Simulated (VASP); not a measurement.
# EuMg (P1) in VASP: a series of runs

Runs on EuMg. Level: r2SCAN+D4. Tasks: single point.

All numbers are computed with VASP 6.6.1; they aren't measurements. Logs are shortened: lines on timing, memory, paths and dates and some standing lists are left out, and cuts for length are marked.

## 1. The cell of the first run

The typed cell holds 2 atoms: a = 4.035 Å, b = 4.035 Å, c = 4.035 Å, α = 90.00°, β = 90.00°, γ = 90.00°.

## 2. Single point, r2SCAN+D4, collinear spin, ferromagnetic start

File POSCAR:

```
EuMg
1.0
    4.0345831928      0.0000000000      0.0000000000
    0.0000000000      4.0345831928      0.0000000000
    0.0000000000      0.0000000000      4.0345831928
Eu Mg
1 1
Direct
    0.5327900000      0.5274100000      0.5236100000
    0.0070300000      0.9784400000      0.0113000000
```

File INCAR.step1:

```
ALGO = Normal
EDIFF = 1E-4
ENCUT = 520
GGA = PE
ISMEAR = 0
ISPIN = 2
LASPH = T
LCHARG = F
LMAXMIX = 6
LREAL = F
LWAVE = T
MAGMOM = 7 0
NBANDS = 20
NELM = 150
PREC = Accurate
SIGMA = 0.1
```

File INCAR.step2:

```
ALGO = Normal
EDIFF = 1E-7
ENCUT = 520
ISIF = 2
ISMEAR = 0
ISPIN = 2
ISTART = 1
IVDW = 13
LASPH = T
LCHARG = F
LMAXMIX = 6
LMIXTAU = T
LORBIT = 11
LREAL = F
LWAVE = F
MAGMOM = 7 0
METAGGA = R2SCAN
NBANDS = 20
NELM = 150
PREC = Accurate
SIGMA = 0.1
VDW_A1 = 0.51559235
VDW_A2 = 5.77342911
VDW_S6 = 1.0
VDW_S8 = 0.6018749
```

File KPOINTS:

```
k-points
0
Gamma
  5 5 5
```

Potentials or basis: VASP PAW PBE potentials, release 64 (Eu, Mg).

The run is started by

```
cat potpaw_PBE.64/Eu/POTCAR potpaw_PBE.64/Mg/POTCAR > POTCAR
cp INCAR.step1 INCAR
mpirun -np 1 vasp_std > vasp.out
cp INCAR.step2 INCAR
mpirun -np 1 vasp_std > vasp.out
```

OUTCAR:

```text
EDIFF = 1E-7
   ENCUT = 520
   ISIF = 2
   ISMEAR = 0
   ISPIN = 2
   ISTART = 1
   IVDW = 13
   LASPH = T
   LORBIT = 11
   LREAL = F
   METAGGA = R2SCAN
   NELM = 150
   PREC = Accurate

 ion  position               nearest neighbor table
   1  0.533  0.527  0.524-   2 3.29   2 3.35   2 3.42   2 3.48   2 3.53   2 3.58
   2  0.007  0.978  0.011-   1 3.29   1 3.35   1 3.42   1 3.48   1 3.53   1 3.58

  LATTYP: Found a simple cubic cell.
 ALAT       =     4.0345831928

  Lattice vectors:

 A1 = (   4.0345831928,   0.0000000000,   0.0000000000)
 A2 = (   0.0000000000,   4.0345831928,   0.0000000000)
 A3 = (   0.0000000000,   0.0000000000,   4.0345831928)

Analysis of symmetry for initial positions (statically):
=====================================================================
 Subroutine PRICEL returns:
 Original cell was already a primitive cell.

 Routine SETGRP: Setting up the symmetry group for a
 simple cubic supercell.

 Subroutine GETGRP returns: Found  1 space group operations
 (whereof  1 operations were pure point group operations)
 out of a pool of 48 trial point group operations.

The static configuration has the point symmetry C_1 .

Analysis of symmetry for dynamics (positions and initial velocities):
=====================================================================
 Subroutine PRICEL returns:
 Original cell was already a primitive cell.

 Routine SETGRP: Setting up the symmetry group for a
 simple cubic supercell.

 Subroutine GETGRP returns: Found  1 space group operations
 (whereof  1 operations were pure point group operations)
 out of a pool of 48 trial point group operations.

The dynamic configuration has the point symmetry C_1 .

Analysis of structural, dynamic, and magnetic symmetry:
=====================================================================
 Subroutine PRICEL returns:
 Original cell was already a primitive cell.

 Routine SETGRP: Setting up the symmetry group for a
 simple cubic supercell.

 Subroutine GETGRP returns: Found  1 space group operations
 (whereof  1 operations were pure point group operations)
 out of a pool of 48 trial point group operations.

The overall configuration has the point symmetry C_1 .

 Subroutine INISYM returns: Found  1 space group operations
 (whereof  1 operations are pure point group operations),
 and found     1 'primitive' translations

----------------------------------------------------------------------------------------

                                     Primitive cell

  volume of cell :      65.6744

  direct lattice vectors                    reciprocal lattice vectors
     4.034583193  0.000000000  0.000000000     0.247857078  0.000000000  0.000000000
     0.000000000  4.034583193  0.000000000     0.000000000  0.247857078  0.000000000
     0.000000000  0.000000000  4.034583193     0.000000000  0.000000000  0.247857078

  length of vectors
     4.034583193  4.034583193  4.034583193     0.247857078  0.247857078  0.247857078

  position of ions in fractional coordinates (direct lattice)
     0.532790000  0.527410000  0.523610000
     0.007030000  0.978440000  0.011300000

  ion indices of the primitive-cell ions
   primitive index   ion index
                 1           1
                 2           2

----------------------------------------------------------------------------------------

 KPOINTS: k-points

Automatic generation of k-mesh.
 Grid dimensions read from file:
 generate k-points for:    5    5    5

 Generating k-lattice:

  Cartesian coordinates                     Fractional coordinates (reciprocal lattice)
     0.049571416  0.000000000  0.000000000     0.200000000  0.000000000  0.000000000
     0.000000000  0.049571416  0.000000000     0.000000000  0.200000000  0.000000000
     0.000000000  0.000000000  0.049571416     0.000000000  0.000000000  0.200000000

  Length of vectors
     0.049571416  0.049571416  0.049571416

  Shift w.r.t. Gamma in fractional coordinates (k-lattice)
     0.000000000  0.000000000  0.000000000

 Subroutine IBZKPT returns following result:
 ===========================================

 Found     63 irreducible k-points:

 Following reciprocal coordinates:
            Coordinates               Weight
  0.000000  0.000000  0.000000      1.000000
  0.200000  0.000000  0.000000      2.000000
  0.000000  0.200000  0.000000      2.000000
  0.000000  0.000000  0.200000      2.000000
  0.400000  0.000000  0.000000      2.000000
  0.000000  0.400000  0.000000      2.000000
[... 16 lines left out ...]
  0.000000 -0.200000  0.400000      2.000000
  0.400000 -0.200000  0.000000      2.000000
 [... further k-points ...]
   k-points           NKPTS =     63   k-points in BZ     NKDIM =     63   number of bands    NBANDS=     20
   number of dos      NEDOS =    301   number of ions     NIONS =      2
   total plane-waves  NPLWV =  27000
   dimension x,y,z NGX =    30 NGY =   30 NGZ =   30
   dimension x,y,z NGXF=    60 NGYF=   60 NGZF=   60
[... 30 lines left out ...]
   IALGO  =     38    algorithm
   IMIX   =      4    mixing-type and parameters
     AMIX     =   0.40;   BMIX     =  1.00
     AMIX_MAG =   1.60;   BMIX_MAG =  1.00
  volume/ion in A,a.u.               =      32.84       221.60
  Fermi-wavevector in a.u.,A,eV,Ry     =   1.082748  2.046097 15.950696  1.172343
  Thomas-Fermi vector in A             =   2.218797
   LORBIT       =     11    0 simple, 1 ext, 2 COOP (PROOUT), +10 PAW based schemes
   METAGGA = R2SCAN    functional components
   LHFCALC =     F    Hartree Fock is set to
   AEXX    =    0.0000 exact exchange contribution
   IVDW    =    13    specifies the selected vdW correction
   LEPSILON=     F    determine dielectric tensor
   LRPA    =     F    only Hartree local field effects (RPA)
 spin polarized calculation
 Gauss-broadening in eV      SIGMA  =   0.10
  energy-cutoff  :      520.00
  volume of cell :       65.67
 maximum number of plane-waves:      1791
 NGX is ok and might be reduce to    30
   NGX = 15   NGY = 15   NGZ = 15

 number of electron      19.0000000 magnetization       7.2748479

 Free energy of the ion-electron system (eV)
  ---------------------------------------------------
  ext. energy  EPLUGINS =         0.00000000
  ---------------------------------------------------
  free energy    TOTEN  =       -43.95704184 eV

  energy without entropy =      -43.94669896  energy(sigma->0) =      -43.95187040

 E-fermi :   2.0694     XC(G=0):  -9.1903

 val. band max:        1.9746397662   @ k =  -0.4000  -0.4000   0.2000
 cond. band min:       2.0869519084   @ k =   0.2000   0.0000   0.2000
 fundamental gap:      0.1123121422
 Fermi energy:         2.0693777019

 spin component 1

 k-point     1 :       0.0000    0.0000    0.0000
  band No.  band energies     occupation
      1     -40.8555      1.00000
      2     -18.9489      1.00000
      3     -18.9420      1.00000
      4     -18.9402      1.00000
      5      -3.4960      1.00000
      6       1.6327      1.00000
[... 12 lines left out ...]
     19       6.5721      0.00000
     20       6.6177      0.00000
[... 507 lines left out ...]
 k-point    24 :       0.4000   -0.2000    0.0000
  band No.  band energies     occupation
      1     -40.8463      1.00000
      2     -19.1034      1.00000
      3     -18.9916      1.00000
      4     -18.9216      1.00000
      5      -1.3596      1.00000
      6       0.3842      1.00000
[... 12 lines left out ...]
     19       7.9322      0.00000
     20       9.0016      0.00000

 [... further k-points ...]

 spin component 2

 k-point     1 :       0.0000    0.0000    0.0000
  band No.  band energies     occupation
      1     -37.1667      1.00000
      2     -16.3471      1.00000
      3     -16.3386      1.00000
      4     -16.3366      1.00000
      5      -2.9952      1.00000
      6       3.1075      0.00000
[... 12 lines left out ...]
     19       8.7278      0.00000
     20       8.7314      0.00000
[... 507 lines left out ...]
 k-point    24 :       0.4000   -0.2000    0.0000
  band No.  band energies     occupation
      1     -37.1538      1.00000
      2     -16.5521      1.00000
      3     -16.4029      1.00000
      4     -16.3096      1.00000
      5      -0.8664      1.00000
      6       1.0561      1.00000
[... 12 lines left out ...]
     19       9.4218      0.00000
     20      10.2469      0.00000

 [... further k-points ...]

------------------------ aborting loop because EDIFF is reached ----------------------------------------

  DFT-D4 for vdW energy calculation

  Edisp (eV):   -0.10987

  FORCE on cell =-STRESS in cart. coord.  units (eV):
  Direction    XX          YY          ZZ          XY          YZ          ZX
  --------------------------------------------------------------------------------------
  -------------------------------------------------------------------------------------
  Total      -0.10803    -0.22181    -0.07546     0.11930     0.05756     0.03158
  in kB      -2.63544    -5.41110    -1.84090     2.91053     1.40431     0.77038
  external pressure =       -3.30 kB  Pullay stress =        0.00 kB

 VOLUME and BASIS-vectors are now :
 -----------------------------------------------------------------------------
  energy-cutoff  :      520.00
  volume of cell :       65.67
      direct lattice vectors                 reciprocal lattice vectors
     4.034583193  0.000000000  0.000000000     0.247857078  0.000000000  0.000000000
     0.000000000  4.034583193  0.000000000     0.000000000  0.247857078  0.000000000
     0.000000000  0.000000000  4.034583193     0.000000000  0.000000000  0.247857078

 POSITION                                       TOTAL-FORCE (eV/Angst)
 -----------------------------------------------------------------------------------
      2.14959      2.12788      2.11255        -0.273169     -0.499869     -0.131873
      0.02836      3.94760      0.04559         0.273169      0.499869      0.131873
 -----------------------------------------------------------------------------------
    total drift:                               -0.000029     -0.000355      0.000323

  FREE ENERGIE OF THE ION-ELECTRON SYSTEM (eV)
  ---------------------------------------------------
  free  energy   TOTEN  =       -44.0669070082 eV

  energy  without entropy=      -44.0565641207  energy(sigma->0) =      -44.06173556

 total charge

# of ion       s       p       d       f       tot
--------------------------------------------------
    1        2.070   5.771   0.289   6.662  14.793
    2        0.233   0.111   0.005   0.000   0.349
--------------------------------------------------
tot          2.303   5.883   0.294   6.662  15.142

 magnetization (x)

# of ion       s       p       d       f       tot
--------------------------------------------------
    1       -0.014  -0.174   0.098   6.657   6.568
    2       -0.014   0.011   0.002   0.000  -0.001
--------------------------------------------------
tot         -0.027  -0.163   0.100   6.657   6.567
```

Wall time 12 min (1 thread of Intel Xeon Platinum 8259CL at 2.50GHz (Skylake/Cascade Lake), shared host); peak memory 0.31 GiB.

Results:

```
Free energy                                           : -44.0669 eV
Pressure                                              : -0.3 GPa
Largest force                                         : 0.585 eV/Å
Net moment                                            : 7.27 μB per cell
Site moments                                          : Eu +6.57; Mg -0.00 μB
Valence electrons inside the program's atomic spheres : Eu 14.79; Mg 0.35
Dispersion energy per atom                            : -0.055 eV
```

Forces on the atoms (eV/Å):
```
Eu  -0.273 -0.500 -0.132
Mg   0.273  0.500  0.132
```

Stress tensor (GPa, compression positive):
```
-0.26  0.29  0.08
 0.29 -0.54  0.14
 0.08  0.14 -0.18
```

Levels at points of the mesh, in eV from the Fermi level:
Spin up:
| k point | band 11 | band 12 | band 13 | band 14 | band 15 | band 16 |
| --- | --- | --- | --- | --- | --- | --- |
| (0.00, 0.00, 0.00) | -0.35 | -0.35 | 0.05 | 0.06 | 3.94 | 4.00 |
Spin down:
| k point | band 3 | band 4 | band 5 | band 6 | band 7 | band 8 | band 9 | band 10 |
| --- | --- | --- | --- | --- | --- | --- | --- | --- |
| (0.00, 0.00, 0.00) | -18.41 | -18.41 | -5.06 | 1.04 | 1.06 | 4.22 | 4.23 | 4.29 |

Caveat: the PAW data sets were made with another functional, which shifts forces and pressure a little; spin-orbit coupling is left out, which moves the levels of the heavy elements; semilocal functionals describe open f shells poorly, which spoils levels, moments and volumes.

## 3. Single point, r2SCAN+D4, collinear spin, ferromagnetic start

This run uses another cell than the first one, of 33.00 Å³/atom.

File POSCAR:

```
EuMg
1.0
    4.0413300000      0.0000000000      0.0000000000
    0.0000000000      4.0413300000      0.0000000000
    0.0000000000      0.0000000000      4.0413300000
Eu Mg
1 1
Direct
    0.5327900000      0.5274100000      0.5236100000
    0.0070300000      0.9784400000      0.0113000000
```

File INCAR.step1:

```
PREC     = Accurate       # precision mode
ENCUT    = 520            # plane-wave cutoff, eV
ISMEAR   = 0              # smearing method
SIGMA    = 0.1            # smearing width, eV
LREAL    = F              # projectors in reciprocal space
LASPH    = T              # aspherical terms in the spheres
NELM     = 150            # most SCF steps
ISPIN    = 2              # spin polarisation
MAGMOM   = 7 0            # initial moments
LMAXMIX  = 6              # l up to which the mixer works
NBANDS   = 20             # bands
GGA      = PE             # functional
ALGO     = Normal         # electronic algorithm
EDIFF    = 1E-4           # SCF threshold, eV
LWAVE    = T              # write WAVECAR
LCHARG   = F              # write CHGCAR
```

File INCAR.step2:

```
PREC     = Accurate       # precision mode
ENCUT    = 520            # plane-wave cutoff, eV
EDIFF    = 1E-7           # SCF threshold, eV
ISMEAR   = 0              # smearing method
SIGMA    = 0.1            # smearing width, eV
LREAL    = F              # projectors in reciprocal space
LASPH    = T              # aspherical terms in the spheres
NELM     = 150            # most SCF steps
ALGO     = Normal         # electronic algorithm
ISIF     = 2              # what is computed and relaxed
LWAVE    = F              # write WAVECAR
LCHARG   = T              # write CHGCAR
ISPIN    = 2              # spin polarisation
MAGMOM   = 7 0            # initial moments
LORBIT   = 11             # projections on sites
LMAXMIX  = 6              # l up to which the mixer works
METAGGA  = R2SCAN         # meta-GGA
LMIXTAU  = T            
IVDW     = 13             # dispersion correction
VDW_S6   = 1.0          
VDW_S8   = 0.6018749    
VDW_A1   = 0.51559235   
VDW_A2   = 5.77342911   
LELF     = T              # ELF
LVHAR    = T            
NBANDS   = 20             # bands
ISTART   = 1
```

File KPOINTS:

```
Automatic mesh
0
Gamma
  5 5 5
```

Potentials or basis: VASP PAW PBE potentials, release 64 (Eu, Mg).

The run is started by

```
cat potpaw_PBE.64/Eu/POTCAR potpaw_PBE.64/Mg/POTCAR > POTCAR
cp INCAR.step1 INCAR
mpirun -np 1 vasp_std > vasp.out
cp INCAR.step2 INCAR
mpirun -np 1 vasp_std > vasp.out
```

It took 13 min on 1 thread of Intel Xeon Platinum 8259CL at 2.50GHz (Skylake/Cascade Lake), shared host; peak memory 0.31 GiB.

The run converged. Its results:

```yaml
Free_energy: -44.0663 eV
Pressure: -0.4 GPa
Largest_force: 0.579 eV/Å
Net_moment: 7.27 μB per cell
Site_moments: Eu +6.57; Mg -0.00 μB
Valence_electrons_inside_the_program's_atomic_spheres: Eu 14.79; Mg 0.35
Dispersion_energy_per_atom: -0.055 eV
```

Forces on the atoms (eV/Å):
```
Eu  -0.270 -0.495 -0.131
Mg   0.270  0.495  0.131
```

Stress tensor (GPa, compression positive):
```
-0.38  0.29  0.08
 0.29 -0.65  0.14
 0.08  0.14 -0.30
```

Levels at points of the mesh, in eV from the Fermi level:
Spin up:
```tsv
k point	band 9	band 10	band 11	band 12	band 13	band 14	band 15	band 16	band 17	band 18
(0.00, 0.00, 0.00)	-0.41	-0.36	-0.35	-0.35	0.06	0.07	3.92	3.98	4.09	4.41
```
Spin down:
```tsv
k point	band 2	band 3	band 4	band 5	band 6	band 7	band 8	band 9	band 10	band 11
(0.00, 0.00, 0.00)	-18.42	-18.41	-18.41	-5.06	1.04	1.07	4.20	4.22	4.28	5.36
```

Caveat: the PAW data sets were made with another functional, which shifts forces and pressure a little; spin-orbit coupling is left out, which moves the levels of the heavy elements; semilocal functionals describe open f shells poorly, which spoils levels, moments and volumes. The state reached can hang on the start; a lower one may exist.

## 4. Single point, r2SCAN+D4, collinear spin, ferromagnetic start

This run uses another cell than the first one, of 33.00 Å³/atom.

POSCAR, as its differences from that of step 3:

```diff
@@ -8,3 +8,3 @@
 Direct
-    0.5327900000      0.5274100000      0.5236100000
+    0.5327900000      0.5274100000      0.5248472165
     0.0070300000      0.9784400000      0.0113000000
```

File INCAR.step1:

```
PREC = Accurate
ENCUT = 520
ISMEAR = 0
SIGMA = 0.1
LREAL = False
LASPH = True
NELM = 150
ISPIN = 2
MAGMOM = 7 0
LMAXMIX = 6
NBANDS = 20
GGA = PE
ALGO = Normal
EDIFF = 1E-4
LWAVE = True
LCHARG = False
```

File INCAR.step2:

```
PREC = Accurate
ENCUT = 520
EDIFF = 1E-6
ISMEAR = 0
SIGMA = 0.1
LREAL = False
LASPH = True
NELM = 150
ALGO = Normal
ISIF = 2
LWAVE = False
LCHARG = False
ISPIN = 2
MAGMOM = 7 0
LORBIT = 11
LMAXMIX = 6
METAGGA = R2SCAN
LMIXTAU = True
IVDW = 13
VDW_S6 = 1.0
VDW_S8 = 0.6018749
VDW_A1 = 0.51559235
VDW_A2 = 5.77342911
NBANDS = 20
ISTART = 1
```

File KPOINTS:

```
regular mesh
0
Gamma
  5 5 5
```

The run is started by

```
cat potpaw_PBE.64/Eu/POTCAR potpaw_PBE.64/Mg/POTCAR > POTCAR
cp INCAR.step1 INCAR
mpirun -np 1 vasp_std > vasp.out
cp INCAR.step2 INCAR
mpirun -np 1 vasp_std > vasp.out
```

It took 12 min on 1 thread of Intel Xeon Platinum 8259CL at 2.50GHz (Skylake/Cascade Lake), shared host; peak memory 0.32 GiB.

It converged, with:

```yaml
Free_energy: -44.0656 eV
Pressure: -0.4 GPa
Largest_force: 0.582 eV/Å
Net_moment: 7.27 μB per cell
Site_moments: Eu +6.57; Mg -0.00 μB
Valence_electrons_inside_the_program's_atomic_spheres: Eu 14.79; Mg 0.35
Dispersion_energy_per_atom: -0.055 eV
```

Forces on the atoms (eV/Å):
```
Eu  -0.271 -0.495 -0.144
Mg   0.271  0.495  0.144
```

Stress tensor (GPa, compression positive):
```
-0.38  0.29  0.08
 0.29 -0.65  0.15
 0.08  0.15 -0.31
```

Levels at points of the mesh, in eV from the Fermi level:
Spin up:
```
           k point  band 11  band 12  band 13  band 14  band 15  band 16
(0.00, 0.00, 0.00)    -0.35    -0.35     0.06     0.07     3.92     3.98
```
Spin down:
| k point | band 2 | band 3 | band 4 | band 5 | band 6 | band 7 | band 8 | band 9 | band 10 | band 11 |
| --- | --- | --- | --- | --- | --- | --- | --- | --- | --- | --- |
| (0.00, 0.00, 0.00) | -18.42 | -18.41 | -18.41 | -5.05 | 1.04 | 1.06 | 4.20 | 4.22 | 4.28 | 5.36 |

Caveat: the PAW data sets were made with another functional, which shifts forces and pressure a little; spin-orbit coupling is left out, which moves the levels of the heavy elements; semilocal functionals describe open f shells poorly, which spoils levels, moments and volumes. The state reached can hang on the start; a lower one may exist.

## 5. The runs side by side

```tsv
cell	gap on the mesh (eV)	pressure (GPa)	moment (μB)	largest force (eV/Å)
a = 4.035 Å, 2 atoms, atomic positions A	none	-0.3	7.27	0.58
a = 4.041 Å, 2 atoms, atomic positions A	none	-0.4	7.27	0.58
a = 4.041 Å, 2 atoms, atomic positions B	none	-0.4	7.27	0.58
```

Alike in all rows: task single point; level r2SCAN+D4; potentials or basis VASP PAW PBE potentials, release 64 (Eu, Mg); spin collinear, ferromagnetic start; k mesh 5 × 5 × 5; cutoff (eV) 520; smearing gaussian 0.1 eV.

Caveats: the PAW data sets were made with another functional, which shifts forces and pressure a little; spin-orbit coupling is left out, which moves the levels of the heavy elements; semilocal functionals describe open f shells poorly, which spoils levels, moments and volumes.

Absolute energies hang on the potentials; compare differences alone.

The gap in the log of VASP goes by the Fermi energy; the results here count the filled bands.